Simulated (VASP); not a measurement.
# FeSi64 (a cell with a defect) in VASP: single point with HSE06

Aim: the single point of FeSi64 (a cell with a defect) with HSE06.

Everything below comes from runs of VASP 6.6.1. Logs are shortened: lines on timing, memory, paths and dates and some standing lists are left out, and cuts for length are marked.

## Step 1: The cell of the first run

The cell holds a defect, 65 atoms: a = 10.939 Å, b = 10.939 Å, c = 10.939 Å, α = 90.00°, β = 90.00°, γ = 90.00°.

## Step 2: Single point, HSE06, collinear spin, ferromagnetic start

File POSCAR:

```
FeSi64
1.0
   10.9394001200      0.0000000000      0.0000000000
    0.0000000000     10.9394001200      0.0000000000
    0.0000000000      0.0000000000     10.9394001200
Si Fe
64 1
Direct
    0.1247252380      0.1246631600      0.1251977920
    0.1237456750      0.3763234620      0.3745359930
    0.3763695940      0.1236875170      0.3745659620
    0.3751322350      0.3751208380      0.1279988350
    0.0000438500      0.0000248650      0.0002823770
    0.0004910200      0.2495050320      0.2500270230
    0.2495769580      0.0004467640      0.2500298560
    0.2502437360      0.2501809310      0.0024107990
    0.1236790340      0.1236519720      0.6250456170
    0.1259274360      0.3747659490      0.8755571160
    0.3748035520      0.1258477750      0.8755467180
    0.3751210570      0.3750407390      0.6278778300
   -0.0005478020     -0.0006171220      0.4991742600
    0.0007240580      0.2504347190      0.7502155280
    0.2504543480      0.0006691510      0.7502034460
    0.2495631820      0.2495091240      0.5022160270
    0.1219660950      0.6282000960      0.1198055840
    0.1256330040      0.8747767490      0.3751746970
    0.3738943800      0.6265135700      0.3745001270
    0.3751199460      0.8750777340      0.1259286620
   -0.0013369920      0.4988725100     -0.0012621460
   -0.0000208480      0.7502342480      0.2506901830
    0.2445804430      0.5057034840      0.2486482790
    0.2512826840      0.7515343240     -0.0012524210
    0.1246212780      0.6256167750      0.6260301970
    0.1247168840      0.8759216150      0.8745451090
    0.3754523830      0.6243290360      0.8755621330
    0.3751322980      0.8750833120      0.6256034250
    0.0002822570      0.5006530050      0.5014485900
   -0.0002170990      0.7504208980      0.7504735990
    0.2493079390      0.5009355230      0.7506714620
    0.2495861850      0.7499642350      0.5014448360
    0.6282019970      0.1219610280      0.1198409950
    0.6265852650      0.3738537100      0.3745269380
    0.8748260940      0.1255596270      0.3751889460
    0.8751262790      0.3750615660      0.1259342450
    0.4989471120     -0.0013693520     -0.0012550860
    0.5057128190      0.2445823960      0.2487153970
    0.7502913080     -0.0000572140      0.2506587210
    0.7515716830      0.2512322870     -0.0012364020
    0.6256713500      0.1245529490      0.6260270920
    0.6243963040      0.3754023540      0.8755490570
    0.8759560220      0.1247080270      0.8745312420
    0.8751385800      0.3750883740      0.6255981520
    0.5007137610      0.0001992730      0.5014532700
    0.5010008250      0.2492274600      0.7506932680
    0.7504561690     -0.0002603430      0.7505034590
    0.7500252760      0.2495192920      0.5014569620
    0.6255450600      0.6255026440      0.1252184300
    0.6247005670      0.8753879150      0.3752083640
    0.8754261980      0.6246199420      0.3752160650
    0.8751268020      0.8750732100      0.1248627390
    0.5000584860      0.4999979590      0.0023817060
    0.5007253030      0.7497854210      0.2500299840
    0.7498196560      0.5006714670      0.2500173030
    0.7501900590      0.7501584870      0.0002830320
    0.6264793790      0.6264271990      0.6250139450
    0.6254951970      0.8742413140      0.8745493680
    0.8742961000      0.6254746080      0.8745466710
    0.8751254410      0.8750965900      0.6252828290
    0.5006585400      0.5005933270      0.5020925950
    0.4998103670      0.7494801560      0.7501982160
    0.7495423900      0.4997722830      0.7501956780
    0.7507941340      0.7507381890      0.4992569830
    0.3749987020      0.3750135830      0.3686621690
```

File INCAR.step1:

```
SYSTEM = FeSi64
ALGO = Normal ; EDIFF = 1E-5
ENCUT = 520 ; GGA = PE
ISIF = 2 ; ISMEAR = -1
ISPIN = 2 ; LASPH = .TRUE.
LMAXMIX = 4 ; LORBIT = 11
LREAL = Auto ; LUSENCCL = .FALSE.
LWAVE = .TRUE. ; MAGMOM = 0 0 0 0 0 0 0 0 0 0 0 0 0 0 0 0 0 0 0 0 0 0 0 0 0 0 0 0 0 0 0 0 0 0 0 0 0 0 0 0 0 0 0 0 0 0 0 0 0 0 0 0 0 0 0 0 0 0 0 0 0 0 0 0 3
NBANDS = 174 ; NELECT = 263.0
NELM = 150 ; NUPDOWN = 3.0
PREC = Accurate ; SIGMA = 0.01
```

File INCAR.step2:

```
SYSTEM = FeSi64
ALGO = Normal ; EDIFF = 1E-6
ENCUT = 520 ; GGA = PE
HFSCREEN = 0.2079 ; ISIF = 2
ISMEAR = -1 ; ISPIN = 2
ISTART = 1 ; LASPH = .TRUE.
LCHARG = .TRUE. ; LELF = .TRUE.
LHFCALC = .TRUE. ; LMAXMIX = 4
LORBIT = 11 ; LREAL = Auto
LUSENCCL = .FALSE. ; LVHAR = .TRUE.
LWAVE = .FALSE. ; MAGMOM = 0 0 0 0 0 0 0 0 0 0 0 0 0 0 0 0 0 0 0 0 0 0 0 0 0 0 0 0 0 0 0 0 0 0 0 0 0 0 0 0 0 0 0 0 0 0 0 0 0 0 0 0 0 0 0 0 0 0 0 0 0 0 0 0 3
NBANDS = 174 ; NELECT = 263.0
NELM = 150 ; NUPDOWN = 3.0
PREC = Accurate ; PRECFOCK = Fast
SIGMA = 0.01
```

File KPOINTS:

```
k-points
0
G
  1 1 1
  0 0 0
```

Potentials or basis: VASP PAW PBE potentials, release 64 (Si, Fe).

Launch:

```bash
$ cat potpaw_PBE.64/Si/POTCAR potpaw_PBE.64/Fe/POTCAR > POTCAR
$ cp INCAR.step1 INCAR
$ mpirun -np 1 vasp_gam > vasp.out
$ cp INCAR.step2 INCAR
$ mpirun -np 1 vasp_gam > vasp.out
```

OUTCAR:

```text
SYSTEM = FeSi64
   EDIFF = 1E-6
   ENCUT = 520
   GGA = PE
   HFSCREEN = 0.2079
   ISIF = 2
   ISMEAR = -1
   ISPIN = 2
   ISTART = 1
   LASPH = .TRUE.
   LHFCALC = .TRUE.
   LORBIT = 11
   LREAL = Auto
   NELECT = 263.0
   NELM = 150
   NUPDOWN = 3.0
   PREC = Accurate
   PRECFOCK = Fast

 ion  position               nearest neighbor table
   1  0.125  0.125  0.125-   8 2.36   7 2.36   6 2.36   5 2.36
   2  0.124  0.376  0.375-   6 2.37  29 2.37  23 2.38  16 2.40  65 2.75
   3  0.376  0.124  0.375-   7 2.37  45 2.37  38 2.38  16 2.40  65 2.75
   4  0.375  0.375  0.128-   8 2.37  53 2.37  23 2.41  38 2.41  65 2.63
   5  0.000  0.000  0.000-   1 2.36  52 2.36  26 2.37  43 2.37
   6  0.000  0.250  0.250-   1 2.36   2 2.37  35 2.37  36 2.37
   7  0.250  0.000  0.250-   1 2.36   3 2.37  18 2.37  20 2.37
   8  0.250  0.250  0.002-   1 2.36   4 2.37  10 2.37  11 2.37
   9  0.124  0.124  0.625-  13 2.36  16 2.37  14 2.37  15 2.37
  10  0.126  0.375  0.876-  31 2.36  21 2.37  14 2.37   8 2.37
  11  0.375  0.126  0.876-  46 2.36  37 2.37  15 2.37   8 2.37
  12  0.375  0.375  0.628-  31 2.37  46 2.37  16 2.38  61 2.38  65 2.84
  13  0.999  0.999  0.499-   9 2.36  60 2.37  18 2.37  35 2.37
  14  0.001  0.250  0.750-  43 2.37  44 2.37  10 2.37   9 2.37
  15  0.250  0.001  0.750-  26 2.37  28 2.37  11 2.37   9 2.37
  16  0.250  0.250  0.502-   9 2.37  12 2.38   3 2.40   2 2.40  65 2.43
  17  0.122  0.628  0.120-  21 2.36  24 2.36  23 2.36  22 2.37
[... 41 lines left out ...]
  59  0.874  0.625  0.875-  30 2.37  56 2.37  63 2.37  21 2.37
  60  0.875  0.875  0.625-  30 2.37  47 2.37  64 2.37  13 2.37
  61  0.501  0.501  0.502-  57 2.37  12 2.38  34 2.40  19 2.40  65 2.43
  62  0.500  0.749  0.750-  58 2.37  27 2.37  28 2.37  57 2.37
  63  0.750  0.500  0.750-  59 2.37  42 2.37  44 2.37  57 2.37
  64  0.751  0.751  0.499-  57 2.36  60 2.37  51 2.37  50 2.37
  65  0.375  0.375  0.369-  38 2.41  23 2.41  16 2.43  61 2.43   4 2.63   2 2.75   3 2.75  19 2.75
                            34 2.75  12 2.84

  LATTYP: Found a simple cubic cell.
 ALAT       =    10.9394001200

  Lattice vectors:

 A1 = (  10.9394001200,   0.0000000000,   0.0000000000)
 A2 = (   0.0000000000,  10.9394001200,   0.0000000000)
 A3 = (   0.0000000000,   0.0000000000,  10.9394001200)

Analysis of symmetry for initial positions (statically):
=====================================================================
 Subroutine PRICEL returns:
 Original cell was already a primitive cell.

 Routine SETGRP: Setting up the symmetry group for a
 simple cubic supercell.

 Subroutine GETGRP returns: Found  1 space group operations
 (whereof  1 operations were pure point group operations)
 out of a pool of 48 trial point group operations.

The static configuration has the point symmetry C_1 .

Analysis of symmetry for dynamics (positions and initial velocities):
=====================================================================
 Subroutine PRICEL returns:
 Original cell was already a primitive cell.

 Routine SETGRP: Setting up the symmetry group for a
 simple cubic supercell.

 Subroutine GETGRP returns: Found  1 space group operations
 (whereof  1 operations were pure point group operations)
 out of a pool of 48 trial point group operations.

The dynamic configuration has the point symmetry C_1 .

Analysis of structural, dynamic, and magnetic symmetry:
=====================================================================
 Subroutine PRICEL returns:
 Original cell was already a primitive cell.

 Routine SETGRP: Setting up the symmetry group for a
 simple cubic supercell.

 Subroutine GETGRP returns: Found  1 space group operations
 (whereof  1 operations were pure point group operations)
 out of a pool of 48 trial point group operations.

The overall configuration has the point symmetry C_1 .
[... 215 lines left out ...]
   EFERMI =   0.00;   METHOD = LEGACY
   ISMEAR =    -1;   SIGMA  =   0.01  broadening in eV -4-tet -1-fermi 0-gaus
   EFERMI_NEDOS =   21; number of points for ismear=-14 and -15
   IALGO  =     38    algorithm
   IMIX   =      1    mixing-type and parameters
     AMIX     =   0.40;   BMIX     =  1.00
     AMIX_MAG =   1.60;   BMIX_MAG =  1.00
  volume/ion in A,a.u.               =      20.14       135.91
  Fermi-wavevector in a.u.,A,eV,Ry     =   0.958812  1.811891 12.508101  0.919320
  Thomas-Fermi vector in A             =   2.087952
   LORBIT       =     11    0 simple, 1 ext, 2 COOP (PROOUT), +10 PAW based schemes
   GGA     = PE    functional components
   LHFCALC =     T    Hartree Fock is set to
   PRECFOCK=fast      Normal, Fast or Accurate (Low or Medium for compatibility)
   ENCUT4O =  -1.0   cutoff for four orbital integrals eV
   NKREDX  =     1    reduce k-point grid by
   NKREDY  =     1    reduce k-point grid by
   NKREDZ  =     1    reduce k-point grid by
   AEXX    =    0.2500 exact exchange contribution
   HFSCREEN=    0.2079 screening length (either q_TF or 0.3 A-1)
   HFSCREENC=   0.2079 screening length for correlation (either q_TF or 0.3 A-1)
   ENCUTFOCK=  -1.0 apply spherical cutoff to Coloumb kernel
   IVDW    =     0    specifies the selected vdW correction
   LEPSILON=     F    determine dielectric tensor
   LRPA    =     F    only Hartree local field effects (RPA)
 spin polarized calculation
  energy-cutoff  :      520.00
  volume of cell :     1309.12
 maximum number of plane-waves:     17637
 NGX is ok and might be reduce to    84
  NGX = 42; NGY = 42; NGZ = 42

 number of electron     262.9999968 magnetization       2.9999998

 Free energy of the ion-electron system (eV)
  ---------------------------------------------------
  ext. energy  EPLUGINS =         0.00000000
  ---------------------------------------------------
  free energy    TOTEN  =      -412.12102789 eV

  energy without entropy =     -412.12102789  energy(sigma->0) =     -412.12102789

 E-fermi :   5.7277     XC(G=0):  -7.8058

 val. band max:        5.4359805058   @ k =   0.0000   0.0000   0.0000
 cond. band min:       6.3553438983   @ k =   0.0000   0.0000   0.0000
 fundamental gap:      0.9193633924
 Fermi energy:         5.6641162294

 spin component 1

 k-point     1 :       0.0000    0.0000    0.0000
  band No.  band energies     occupation
      1      -7.8341      1.00000
      2      -6.8479      1.00000
      3      -6.6276      1.00000
      4      -6.6156      1.00000
      5      -6.6011      1.00000
      6      -6.5500      1.00000
[... 135 lines left out ...]
    142       7.1841      0.00000
    143       7.1894      0.00000
 Fermi energy:         5.7276686199

 spin component 2

 k-point     1 :       0.0000    0.0000    0.0000
  band No.  band energies     occupation
      1      -7.8213      1.00000
      2      -6.8296      1.00000
      3      -6.6145      1.00000
      4      -6.6015      1.00000
      5      -6.5905      1.00000
      6      -6.5428      1.00000
[... 135 lines left out ...]
    142       7.3602      0.00000
    143       7.4994      0.00000
 [bands above 143 left out]

------------------------ aborting loop because EDIFF is reached ----------------------------------------

  FORCE on cell =-STRESS in cart. coord.  units (eV):
  Direction    XX          YY          ZZ          XY          YZ          ZX
  --------------------------------------------------------------------------------------
  -------------------------------------------------------------------------------------
  Total      -16.9142806    -16.9133834    -17.3365913     -0.0170663      0.0121757      0.0187712
  in kB      -20.7006313    -20.6995333    -21.2174785     -0.0208867      0.0149013      0.0229732
  external PRESSURE =     -20.8725477 kB  Pullay stress =       0.0000000 kB

 VOLUME and BASIS-vectors are now :
 -----------------------------------------------------------------------------
  energy-cutoff  :      520.00
  volume of cell :     1309.12
      direct lattice vectors                 reciprocal lattice vectors
    10.939400120  0.000000000  0.000000000     0.091412691  0.000000000  0.000000000
     0.000000000 10.939400120  0.000000000     0.000000000  0.091412691  0.000000000
     0.000000000  0.000000000 10.939400120     0.000000000  0.000000000  0.091412691

 POSITION                                       TOTAL-FORCE (eV/Angst)
 -----------------------------------------------------------------------------------
      1.36442      1.36374      1.36959        -0.002604     -0.002737      0.014717
      1.35370      4.11675      4.09720        -0.190407      0.028133     -0.002085
      4.11726      1.35307      4.09753         0.027258     -0.192738     -0.001095
      4.10372      4.10360      1.40023        -0.001418     -0.000181     -0.066983
      0.00048      0.00027      0.00309        -0.003563     -0.004681     -0.016135
      0.00537      2.72944      2.73515        -0.019796     -0.009433     -0.002600
[... 57 lines left out ...]
      8.21324      8.21263      5.46157         0.002113      0.001783     -0.023277
      4.10226      4.10242      4.03294         0.004859      0.002856      0.031131
 -----------------------------------------------------------------------------------
    total drift:                                0.008144      0.010901      0.017289

  FREE ENERGIE OF THE ION-ELECTRON SYSTEM (eV)
  ---------------------------------------------------
  free  energy   TOTEN  =      -412.1210278899 eV

  energy  without entropy=     -412.1210278899  energy(sigma->0) =     -412.12102789

 total charge

# of ion       s       p       d       tot
------------------------------------------
    1        0.747   0.966   0.000   1.713
    2        0.742   0.964   0.000   1.706
    3        0.742   0.964   0.000   1.706
    4        0.744   0.946   0.000   1.690
    5        0.746   0.964   0.000   1.710
    6        0.747   0.960   0.000   1.707
[... 57 lines left out ...]
   64        0.747   0.962   0.000   1.709
   65        0.334   0.415   6.405   7.154
--------------------------------------------------
tot         48.112  61.957   6.405 116.474

 magnetization (x)

# of ion       s       p       d       tot
------------------------------------------
    1       -0.000  -0.001   0.000  -0.001
    2        0.001  -0.004   0.000  -0.004
    3        0.001  -0.005   0.000  -0.004
    4        0.003   0.025   0.000   0.028
    5       -0.000   0.000   0.000   0.000
    6        0.000   0.002   0.000   0.002
[... 57 lines left out ...]
   64        0.000   0.002   0.000   0.002
   65        0.015   0.012   2.693   2.720
--------------------------------------------------
tot          0.024   0.176   2.693   2.893
```

Wall time 13 min (1 × NVIDIA H100 80GB with 1 thread of AMD EPYC 7R13 (Zen 3), shared host); peak memory 2 GiB.

What came out:

- Free energy: -412.1210 eV
- Largest force: 0.363 eV/Å
- Net moment: 3.00 μB per cell
- Site moments: Si -0.00, +0.03, +0.00, -0.01, +0.01 (each value once); Fe +2.72 μB
- Valence electrons inside the program's atomic spheres: Si 1.71, 1.69, 1.70, 1.72 (each value once); Fe 7.15

Forces in eV/Å, atoms in the order of the input:
```
Si  -0.003 -0.003  0.015
Si  -0.190  0.028 -0.002
Si   0.027 -0.193 -0.001
Si  -0.001  0.000 -0.067
Si  -0.004 -0.005 -0.016
Si  -0.020 -0.009 -0.003
Si  -0.010 -0.020 -0.004
Si  -0.022 -0.022 -0.046
Si   0.010  0.011 -0.011
Si  -0.006 -0.005  0.016
Si  -0.004 -0.004  0.017
Si   0.002  0.003  0.237
Si  -0.002 -0.001 -0.020
Si   0.009 -0.018 -0.011
Si  -0.018  0.009 -0.011
Si  -0.109 -0.110  0.098
Si   0.045 -0.045  0.035
Si   0.001  0.001  0.002
Si  -0.025  0.191  0.001
Si   0.001  0.002  0.012
Si  -0.019  0.017 -0.006
Si  -0.006  0.004 -0.057
Si  -0.231  0.224 -0.168
Si  -0.017  0.019 -0.004
Si   0.004 -0.004 -0.010
Si   0.022  0.006  0.006
Si   0.006  0.005  0.016
Si   0.002  0.000  0.016
Si  -0.025 -0.014  0.006
Si   0.002 -0.002 -0.020
Si   0.006 -0.007 -0.002
Si   0.012  0.022  0.006
Si  -0.044  0.047  0.035
Si   0.192 -0.024  0.002
Si   0.002  0.002  0.001
Si   0.001  0.000  0.012
Si   0.014 -0.021 -0.005
Si   0.224 -0.233 -0.167
Si   0.003 -0.005 -0.054
Si   0.019 -0.016 -0.005
Si  -0.005  0.004 -0.009
Si   0.004  0.006  0.018
Si   0.006  0.020  0.009
Si   0.002  0.002  0.016
Si  -0.015 -0.022  0.005
Si  -0.008  0.008 -0.004
Si  -0.002  0.002 -0.023
Si   0.022  0.012  0.006
Si   0.002  0.001  0.011
Si  -0.002  0.003  0.003
Si   0.004 -0.001  0.003
Si   0.006  0.005  0.065
Si   0.020  0.020 -0.043
Si   0.009  0.016 -0.003
Si   0.019  0.009 -0.003
Si   0.004  0.002 -0.016
Si  -0.009 -0.006 -0.010
Si  -0.017 -0.006  0.006
Si  -0.007 -0.019  0.006
Si   0.002  0.000  0.028
Si   0.107  0.105  0.102
Si   0.013 -0.011 -0.011
Si  -0.010  0.013 -0.011
Si   0.002  0.002 -0.023
Fe   0.005  0.003  0.031
```

Caveat: the k points lie up to 0.57 Å⁻¹ apart; the cell carries a net charge on a neutralising background, which shifts energy and pressure; the cell is charged against a uniform background, so pressure and absolute levels hang on convention; the PAW data sets were made with another functional, which shifts forces and pressure a little; the total moment is fixed, so each spin has its own Fermi level and the state may be an excited one.
